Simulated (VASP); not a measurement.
# Mg3GeAs (Pm-3m) in VASP: further runs

Mg3GeAs is run at these levels: PBEsol; tasks: single point, relaxation of cell and atoms.

All numbers are computed with VASP 6.6.1; they aren't measurements. Logs are shortened: lines on timing, memory, paths and dates and some standing lists are left out, and cuts for length are marked.

**1. The cell of the first run**

Symmetry: Pm-3m, No. 221, cubic system. The conventional cell has a = 4.919 Å, b = 4.919 Å, c = 4.919 Å, α = 90.00°, β = 90.00°, γ = 90.00°. Mg (site symmetry 4/mmm) has 2 As at 2.46 Å within 3.2 Å. Within 4.6 Å of Ge (site symmetry m-3m) lie 12 Mg at 3.48 Å and 8 As at 4.26 Å. As (site symmetry m-3m) has 6 Mg at 2.46 Å within 3.2 Å.

**2. Single point, PBEsol**

Contents of INCAR:

```
SYSTEM = Mg3GeAs
PREC     = Accurate       ! precision mode
ENCUT    = 520            ! plane-wave cutoff, eV
EDIFF    = 1E-6           ! SCF threshold, eV
ISMEAR   = 0              ! smearing method
SIGMA    = 0.1            ! smearing width, eV
LREAL    = .False.        ! projectors in reciprocal space
LASPH    = .True.         ! aspherical terms in the spheres
NELM     = 100            ! most SCF steps
ALGO     = Normal         ! electronic algorithm
ISIF     = 2              ! what is computed and relaxed
LWAVE    = .False.        ! write WAVECAR
LCHARG   = .False.        ! write CHGCAR
GGA      = PS             ! functional
NBANDS   = 20             ! bands
```

Contents of KPOINTS:

```
Automatic mesh
0
Gamma
  8 8 8
  0 0 0
```

Contents of POSCAR:

```
Mg3GeAs
1.0
    4.9186014604      0.0000000000      0.0000000000
    0.0000000000      4.9186014604      0.0000000000
    0.0000000000      0.0000000000      4.9186014604
Mg Ge As
3 1 1
Direct
    0.0000000000      0.5000000000      0.5000000000
    0.5000000000      0.0000000000      0.5000000000
    0.5000000000      0.5000000000      0.0000000000
    0.0000000000      0.0000000000      0.0000000000
    0.5000000000      0.5000000000      0.5000000000
```

Potentials or basis: VASP PAW PBE potentials, release 64 (Mg, Ge_d, As).

Run with:

```sh
cat potpaw_PBE.64/Mg/POTCAR potpaw_PBE.64/Ge_d/POTCAR potpaw_PBE.64/As/POTCAR > POTCAR
mpirun -np 1 vasp_std > vasp.out
```

OUTCAR:

```text
SYSTEM = Mg3GeAs
   PREC = Accurate
   ENCUT = 520
   EDIFF = 1E-6
   ISMEAR = 0
   LREAL = .False.
   LASPH = .True.
   NELM = 100
   ISIF = 2
   GGA = PS

 ion  position               nearest neighbor table
   1  0.000  0.500  0.500-   5 2.46   5 2.46   2 3.48   3 3.48   2 3.48   2 3.48   3 3.48   3 3.48
                             3 3.48   2 3.48
   2  0.500  0.000  0.500-   5 2.46   5 2.46   1 3.48   3 3.48   1 3.48   3 3.48   3 3.48   3 3.48
                             1 3.48   1 3.48
   3  0.500  0.500  0.000-   5 2.46   5 2.46   1 3.48   1 3.48   2 3.48   2 3.48   2 3.48   2 3.48
                             1 3.48   1 3.48
   4  0.000  0.000  0.000-
   5  0.500  0.500  0.500-   1 2.46   2 2.46   3 2.46   3 2.46   2 2.46   1 2.46

  LATTYP: Found a simple cubic cell.
 ALAT       =     4.9186014604

  Lattice vectors:

 A1 = (   4.9186014604,   0.0000000000,   0.0000000000)
 A2 = (   0.0000000000,   4.9186014604,   0.0000000000)
 A3 = (   0.0000000000,   0.0000000000,   4.9186014604)

Analysis of symmetry for initial positions (statically):
=====================================================================
 Subroutine PRICEL returns:
 Original cell was already a primitive cell.

 Routine SETGRP: Setting up the symmetry group for a
 simple cubic supercell.

 Subroutine GETGRP returns: Found 48 space group operations
 (whereof 48 operations were pure point group operations)
 out of a pool of 48 trial point group operations.

The static configuration has the point symmetry O_h .

Analysis of symmetry for dynamics (positions and initial velocities):
=====================================================================
 Subroutine PRICEL returns:
 Original cell was already a primitive cell.

 Routine SETGRP: Setting up the symmetry group for a
 simple cubic supercell.

 Subroutine GETGRP returns: Found 48 space group operations
 (whereof 48 operations were pure point group operations)
 out of a pool of 48 trial point group operations.

The dynamic configuration has the point symmetry O_h .

 Subroutine INISYM returns: Found 48 space group operations
 (whereof 48 operations are pure point group operations),
 and found     1 'primitive' translations

----------------------------------------------------------------------------------------

                                     Primitive cell
[... 96 lines left out ...]
   NELM   =    100;   NELMIN=  2; NELMDL= -5     # of ELM steps
   EDIFF  = 0.1E-05   stopping-criterion for ELM
   LREAL  =      F    real-space projection
   EDIFFG = 0.1E-04   stopping-criterion for IOM
   NSW    =      0    number of steps for IOM
   IBRION =     -1    ionic relax: 0-MD 1-quasi-New 2-CG
   NFREE  =      0    steps in history (QN), initial steepest desc. (CG)
   ISIF   =      2    stress and relaxation
   ISYM   =      2    0-nonsym 1-usesym 2-fastsym
   POTIM  = 0.5000    time-step for ionic-motion
   TEBEG  =    0.0;   TEEND  =   0.0 temperature during run
   PSTRESS=    0.0 pullay stress
   NELECT =      25.0000    total number of electrons
   NUPDOWN=      -1.0000    fix difference up-down
   EMIN   =  10.00;   EMAX   =-10.00  energy-range for DOS
   EFERMI =   0.00;   METHOD = LEGACY
   ISMEAR =     0;   SIGMA  =   0.10  broadening in eV -4-tet -1-fermi 0-gaus
   EFERMI_NEDOS =   21; number of points for ismear=-14 and -15
   IALGO  =     38    algorithm
   IMIX   =      4    mixing-type and parameters
     AMIX     =   0.40;   BMIX     =  1.00
     AMIX_MAG =   1.60;   BMIX_MAG =  1.00
  volume/ion in A,a.u.               =      23.80       160.60
  Fermi-wavevector in a.u.,A,eV,Ry     =   0.973225  1.839128 12.886985  0.947167
  Thomas-Fermi vector in A             =   2.103587
   LORBIT       =      0    0 simple, 1 ext, 2 COOP (PROOUT), +10 PAW based schemes
   GGA     = PS    functional components
   LHFCALC =     F    Hartree Fock is set to
   AEXX    =    0.0000 exact exchange contribution
   IVDW    =     0    specifies the selected vdW correction
   LEPSILON=     F    determine dielectric tensor
   LRPA    =     F    only Hartree local field effects (RPA)
 non-spin polarized calculation
 Gauss-broadening in eV      SIGMA  =   0.10
  energy-cutoff  :      520.00
  volume of cell :      118.99
 maximum number of plane-waves:      3228
 NGX is ok and might be reduce to    40
   NGX = 19   NGY = 19   NGZ = 19

 number of electron      25.0000006 magnetization

 Free energy of the ion-electron system (eV)
  ---------------------------------------------------
  ext. energy  EPLUGINS =         0.00000000
  ---------------------------------------------------
  free energy    TOTEN  =       -14.83875150 eV

  energy without entropy =      -14.81844638  energy(sigma->0) =      -14.82859894

 E-fermi :   3.0783     XC(G=0):  -8.9114

 val. band max:        3.0778196373   @ k =   0.3750   0.2500   0.0000
 cond. band min:       3.1117708453   @ k =   0.3750   0.2500   0.1250
 fundamental gap:      0.0339512080
 Fermi energy:         3.0782548533

 k-point     1 :       0.0000    0.0000    0.0000
  band No.  band energies     occupation
      1     -20.8400      2.00000
      2     -20.8400      2.00000
      3     -20.8400      2.00000
      4     -20.8381      2.00000
      5     -20.8381      2.00000
      6      -8.9652      2.00000
[... 541 lines left out ...]
     19       8.5491      0.00000
     20       9.0405      0.00000

 [... further k-points ...]

------------------------ aborting loop because EDIFF is reached ----------------------------------------

  FORCE on cell =-STRESS in cart. coord.  units (eV):
  Direction    XX          YY          ZZ          XY          YZ          ZX
  --------------------------------------------------------------------------------------
  -------------------------------------------------------------------------------------
  Total        0.0805733      0.0805733      0.0805733      0.0000000     -0.0000000      0.0000000
  in kB        1.0848673      1.0848673      1.0848673      0.0000000     -0.0000000      0.0000000
  external PRESSURE =       1.0848673 kB  Pullay stress =       0.0000000 kB

 VOLUME and BASIS-vectors are now :
 -----------------------------------------------------------------------------
  energy-cutoff  :      520.00
  volume of cell :      118.99
      direct lattice vectors                 reciprocal lattice vectors
     4.918601460  0.000000000  0.000000000     0.203309825  0.000000000  0.000000000
     0.000000000  4.918601460  0.000000000     0.000000000  0.203309825  0.000000000
     0.000000000  0.000000000  4.918601460     0.000000000  0.000000000  0.203309825

 POSITION                                       TOTAL-FORCE (eV/Angst)
 -----------------------------------------------------------------------------------
      0.00000      2.45930      2.45930         0.000000      0.000000      0.000000
      2.45930      0.00000      2.45930         0.000000      0.000000      0.000000
      2.45930      2.45930      0.00000         0.000000      0.000000      0.000000
      0.00000      0.00000      0.00000         0.000000      0.000000      0.000000
      2.45930      2.45930      2.45930         0.000000      0.000000      0.000000
 -----------------------------------------------------------------------------------
    total drift:                               -0.000000      0.000000     -0.000000

  FREE ENERGIE OF THE ION-ELECTRON SYSTEM (eV)
  ---------------------------------------------------
  free  energy   TOTEN  =       -14.8387514977 eV

  energy  without entropy=      -14.8184463796  energy(sigma->0) =      -14.82859894
```

OSZICAR:

```text
N       E                     dE             d eps       ncg     rms          rms(c)
DAV:   1     0.132660427521E+03    0.13266E+03   -0.10943E+04  1624   0.158E+03
DAV:   2     0.386311159823E+01   -0.12880E+03   -0.12368E+03  1512   0.419E+02
DAV:   3    -0.149849575929E+02   -0.18848E+02   -0.18606E+02  1704   0.102E+02
DAV:   4    -0.157150037089E+02   -0.73005E+00   -0.72816E+00  1676   0.211E+01
DAV:   5    -0.157310877190E+02   -0.16084E-01   -0.16083E-01  1756   0.343E+00    0.427E+00
DAV:   6    -0.149775437765E+02    0.75354E+00   -0.11978E+00  1528   0.338E+00    0.238E+00
DAV:   7    -0.148495992895E+02    0.12794E+00   -0.59248E-01  1636   0.284E+00    0.932E-01
DAV:   8    -0.148405655950E+02    0.90337E-02   -0.48554E-02  1572   0.128E+00    0.181E-01
DAV:   9    -0.148389903136E+02    0.15753E-02   -0.12453E-02  1576   0.523E-01    0.761E-02
DAV:  10    -0.148387990990E+02    0.19121E-03   -0.81080E-04  1656   0.145E-01    0.420E-02
DAV:  11    -0.148387593739E+02    0.39725E-04   -0.46565E-04  1592   0.824E-02    0.296E-02
DAV:  12    -0.148387538407E+02    0.55333E-05   -0.45680E-05  1648   0.345E-02    0.682E-03
DAV:  13    -0.148387521399E+02    0.17007E-05   -0.50708E-06  1644   0.203E-02    0.512E-03
DAV:  14    -0.148387514977E+02    0.64223E-06   -0.86995E-07   996   0.348E-03
   1 F= -.14838751E+02 E0= -.14828599E+02  d E =-.203051E-01
```

It took 81 s on 1 thread of Oxide Virtual Turin-like, shared host; peak memory 0.26 GiB.

What came out:

* Free energy: -14.8388 eV
* Pressure: 0.1 GPa
* Band gap on the k mesh: zero (an odd number of electrons rules out a gap without spin polarisation)

Caveat: the PAW data sets were made with another functional, which shifts forces and pressure a little.

**3. Relaxation of cell and atoms, PBEsol**

Contents of INCAR:

```
PREC     = Accurate       # precision mode
ENCUT    = 600            # plane-wave cutoff, eV
EDIFF    = 1E-6           # SCF threshold, eV
ISMEAR   = 0              # smearing method
SIGMA    = 0.1            # smearing width, eV
LREAL    = F              # projectors in reciprocal space
LASPH    = T              # aspherical terms in the spheres
NELM     = 60             # most SCF steps
ALGO     = Normal         # electronic algorithm
ISIF     = 3              # what is computed and relaxed
LWAVE    = F              # write WAVECAR
LCHARG   = F              # write CHGCAR
GGA      = PS             # functional
IBRION   = 2              # ionic algorithm
NSW      = 80             # ionic steps
EDIFFG   = -0.01          # ionic threshold
```

Contents of KPOINTS:

```
Automatic mesh
0
Gamma
  8 8 8
```

POSCAR is that of step 2.

Potentials or basis: VASP PAW PBE potentials, release 64 (Mg, Ge_d, As).

Run with:

```sh
cat potpaw_PBE.64/Mg/POTCAR potpaw_PBE.64/Ge_d/POTCAR potpaw_PBE.64/As/POTCAR > POTCAR
mpirun -np 1 vasp_std > vasp.out
```

OUTCAR:

```text
PREC = Accurate
   ENCUT = 600
   EDIFF = 1E-6
   ISMEAR = 0
   LREAL = F
   LASPH = T
   NELM = 60
   ISIF = 3
   GGA = PS
   IBRION = 2
   NSW = 80
   EDIFFG = -0.01

 ion  position               nearest neighbor table
   1  0.000  0.500  0.500-   5 2.46   5 2.46   2 3.48   3 3.48   2 3.48   2 3.48   3 3.48   3 3.48
                             3 3.48   2 3.48
   2  0.500  0.000  0.500-   5 2.46   5 2.46   1 3.48   3 3.48   1 3.48   3 3.48   3 3.48   3 3.48
                             1 3.48   1 3.48
   3  0.500  0.500  0.000-   5 2.46   5 2.46   1 3.48   1 3.48   2 3.48   2 3.48   2 3.48   2 3.48
                             1 3.48   1 3.48
   4  0.000  0.000  0.000-
   5  0.500  0.500  0.500-   1 2.46   2 2.46   3 2.46   3 2.46   2 2.46   1 2.46

  LATTYP: Found a simple cubic cell.
 ALAT       =     4.9186014604

  Lattice vectors:

 A1 = (   4.9186014604,   0.0000000000,   0.0000000000)
 A2 = (   0.0000000000,   4.9186014604,   0.0000000000)
 A3 = (   0.0000000000,   0.0000000000,   4.9186014604)

Analysis of symmetry for initial positions (statically):
=====================================================================
 Subroutine PRICEL returns:
[... 236 lines left out ...]
  band No.  band energies     occupation
      1     -20.8552      2.00000
      2     -20.8552      2.00000
      3     -20.8552      2.00000
      4     -20.8532      2.00000
      5     -20.8532      2.00000
      6      -8.9699      2.00000
[... 433 lines left out ...]
      3     -20.8553      2.00000
      4     -20.8529      2.00000
      5     -20.8526      2.00000
      6      -8.6034      2.00000
[... 8 lines left out ...]
     15       4.8150      0.00000
     16       5.7372      0.00000

 [... further k-points ...]

------------------------ aborting loop because EDIFF is reached ----------------------------------------

  FORCE on cell =-STRESS in cart. coord.  units (eV):
  Direction    XX          YY          ZZ          XY          YZ          ZX
  --------------------------------------------------------------------------------------
  -------------------------------------------------------------------------------------
  Total        0.0095198      0.0095198      0.0095198     -0.0000000     -0.0000000      0.0000000
  in kB        0.1278890      0.1278890      0.1278890     -0.0000000     -0.0000000      0.0000000
  external PRESSURE =       0.1278890 kB  Pullay stress =       0.0000000 kB

 VOLUME and BASIS-vectors are now :
 -----------------------------------------------------------------------------
  energy-cutoff  :      600.00
  volume of cell :      119.26
      direct lattice vectors                 reciprocal lattice vectors
     4.922296969  0.000000000 -0.000000000     0.203157186 -0.000000000  0.000000000
     0.000000000  4.922296969  0.000000000    -0.000000000  0.203157186 -0.000000000
    -0.000000000  0.000000000  4.922296969     0.000000000 -0.000000000  0.203157186

 POSITION                                       TOTAL-FORCE (eV/Angst)
 -----------------------------------------------------------------------------------
     -0.00000      2.46115      2.46115         0.000000     -0.000000      0.000000
      2.46115      0.00000      2.46115        -0.000000     -0.000000      0.000000
      2.46115      2.46115     -0.00000        -0.000000      0.000000      0.000000
      0.00000      0.00000      0.00000         0.000000     -0.000000      0.000000
      2.46115      2.46115      2.46115         0.000000      0.000000      0.000000
 -----------------------------------------------------------------------------------
    total drift:                               -0.000000      0.000000     -0.000000

  FREE ENERGIE OF THE ION-ELECTRON SYSTEM (eV)
  ---------------------------------------------------
  free  energy   TOTEN  =       -14.8392742634 eV

  energy  without entropy=      -14.8189346449  energy(sigma->0) =      -14.82910445

 reached required accuracy - stopping structural energy minimisation
```

OSZICAR:

```text
N       E                     dE             d eps       ncg     rms          rms(c)
DAV:   1     0.127766470827E+03    0.12777E+03   -0.12181E+04  1152   0.216E+03
DAV:   2     0.114438087227E+01   -0.12662E+03   -0.12511E+03  1200   0.434E+02
DAV:   3    -0.152142258761E+02   -0.16359E+02   -0.16100E+02  1432   0.114E+02
DAV:   4    -0.157199166919E+02   -0.50569E+00   -0.50129E+00  1312   0.215E+01
[... 13 lines left out ...]
DAV:   2    -0.148394820450E+02    0.69865E-03   -0.13424E-03  1368   0.494E-01    0.837E-02
DAV:   3    -0.148392943363E+02    0.18771E-03   -0.37767E-04  1392   0.222E-01    0.236E-02
DAV:   4    -0.148392771192E+02    0.17217E-04   -0.19164E-05  1240   0.570E-02    0.109E-02
DAV:   5    -0.148392743001E+02    0.28191E-05   -0.25280E-06  1064   0.153E-02    0.346E-03
DAV:   6    -0.148392742634E+02    0.36672E-07   -0.26800E-07   592   0.712E-03
   2 F= -.14839274E+02 E0= -.14829104E+02  d E =-.892332E-04
```

CONTCAR:

```text
Mg3GeAs
   1.00000000000000
     4.9222969687617120    0.0000000000000000   -0.0000000000000000
     0.0000000000000000    4.9222969687617120    0.0000000000000000
    -0.0000000000000000    0.0000000000000000    4.9222969687617120
  Mg              Ge              As
     3     1     1
Direct
     0.0000000000000000    0.5000000000000000    0.5000000000000000
     0.5000000000000000    0.0000000000000000    0.5000000000000000
     0.5000000000000000    0.5000000000000000    0.0000000000000000
     0.0000000000000000    0.0000000000000000    0.0000000000000000
     0.5000000000000000    0.5000000000000000    0.5000000000000000

  0.00000000E+00  0.00000000E+00  0.00000000E+00
  0.00000000E+00  0.00000000E+00  0.00000000E+00
  0.00000000E+00  0.00000000E+00  0.00000000E+00
  0.00000000E+00  0.00000000E+00  0.00000000E+00
  0.00000000E+00  0.00000000E+00  0.00000000E+00
```

Wall time 65 s (1 thread of Oxide Virtual Turin-like, shared host); peak memory 0.28 GiB.

Results:

```
Free energy                           : -14.8393 eV
Relaxed volume                        : 23.85 Å³/atom
Relaxed cell                          : a = 4.922 Å, b = 4.922 Å, c = 4.922 Å, α = 90.00°, β = 90.00°, γ = 90.00°
Space group after relaxing (to 0.1 Å) : Pm-3m (No. 221)
Energy gained by relaxing             : 0.0 meV/atom
Ionic steps                           : 2
Pressure after relaxing               : 0.0 GPa
Band gap on the k mesh                : zero (an odd number of electrons rules out a gap without spin polarisation)
```

Final structure:
```xyz
5
Lattice="4.9223 0.0000 0.0000 0.0000 4.9223 0.0000 0.0000 0.0000 4.9223" Properties=species:S:1:pos:R:3 pbc="T T T"
Mg    0.0000    2.4611    2.4611
Mg    2.4611    0.0000    2.4611
Mg    2.4611    2.4611    0.0000
Ge    0.0000    0.0000    0.0000
As    2.4611    2.4611    2.4611
```

Caveat: the PAW data sets were made with another functional, which shifts forces and pressure a little.

The gap in the log of VASP goes by the Fermi energy; the results here count the filled bands.